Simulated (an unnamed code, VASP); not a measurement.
YSe in VASP and in the unnamed code

```xyz
2
Lattice="0.0000 2.9314 2.9314 2.9314 0.0000 2.9314 2.9314 2.9314 0.0000" Properties=species:S:1:pos:R:3 pbc="T T T"
Y     0.0000    0.0000    0.0000
Se    2.9314    2.9314    2.9314
```

Change from the starting cell: volume scaled by 1.06.

Alike in both runs: task single point; functional PBE; k mesh 7 × 7 × 7; occupations fermi-dirac, width 0.03 eV; no spin polarisation.

```csv
,VASP,unnamed code
version,VASP 6.6.1,unnamed code
potentials or method,"VASP PAW PBE potentials, release 64 (Y_sv, Se), cutoff 520 eV","all-electron LAPW, scalar-relativistic"
```

|  | VASP | unnamed code | unnamed code less VASP |
| --- | --- | --- | --- |
| pressure (GPa) | -3.3 | -3.3 | -0.02 |

The unnamed code ran all-electron here, so the differences hold the error of VASP's frozen core and of both bases.
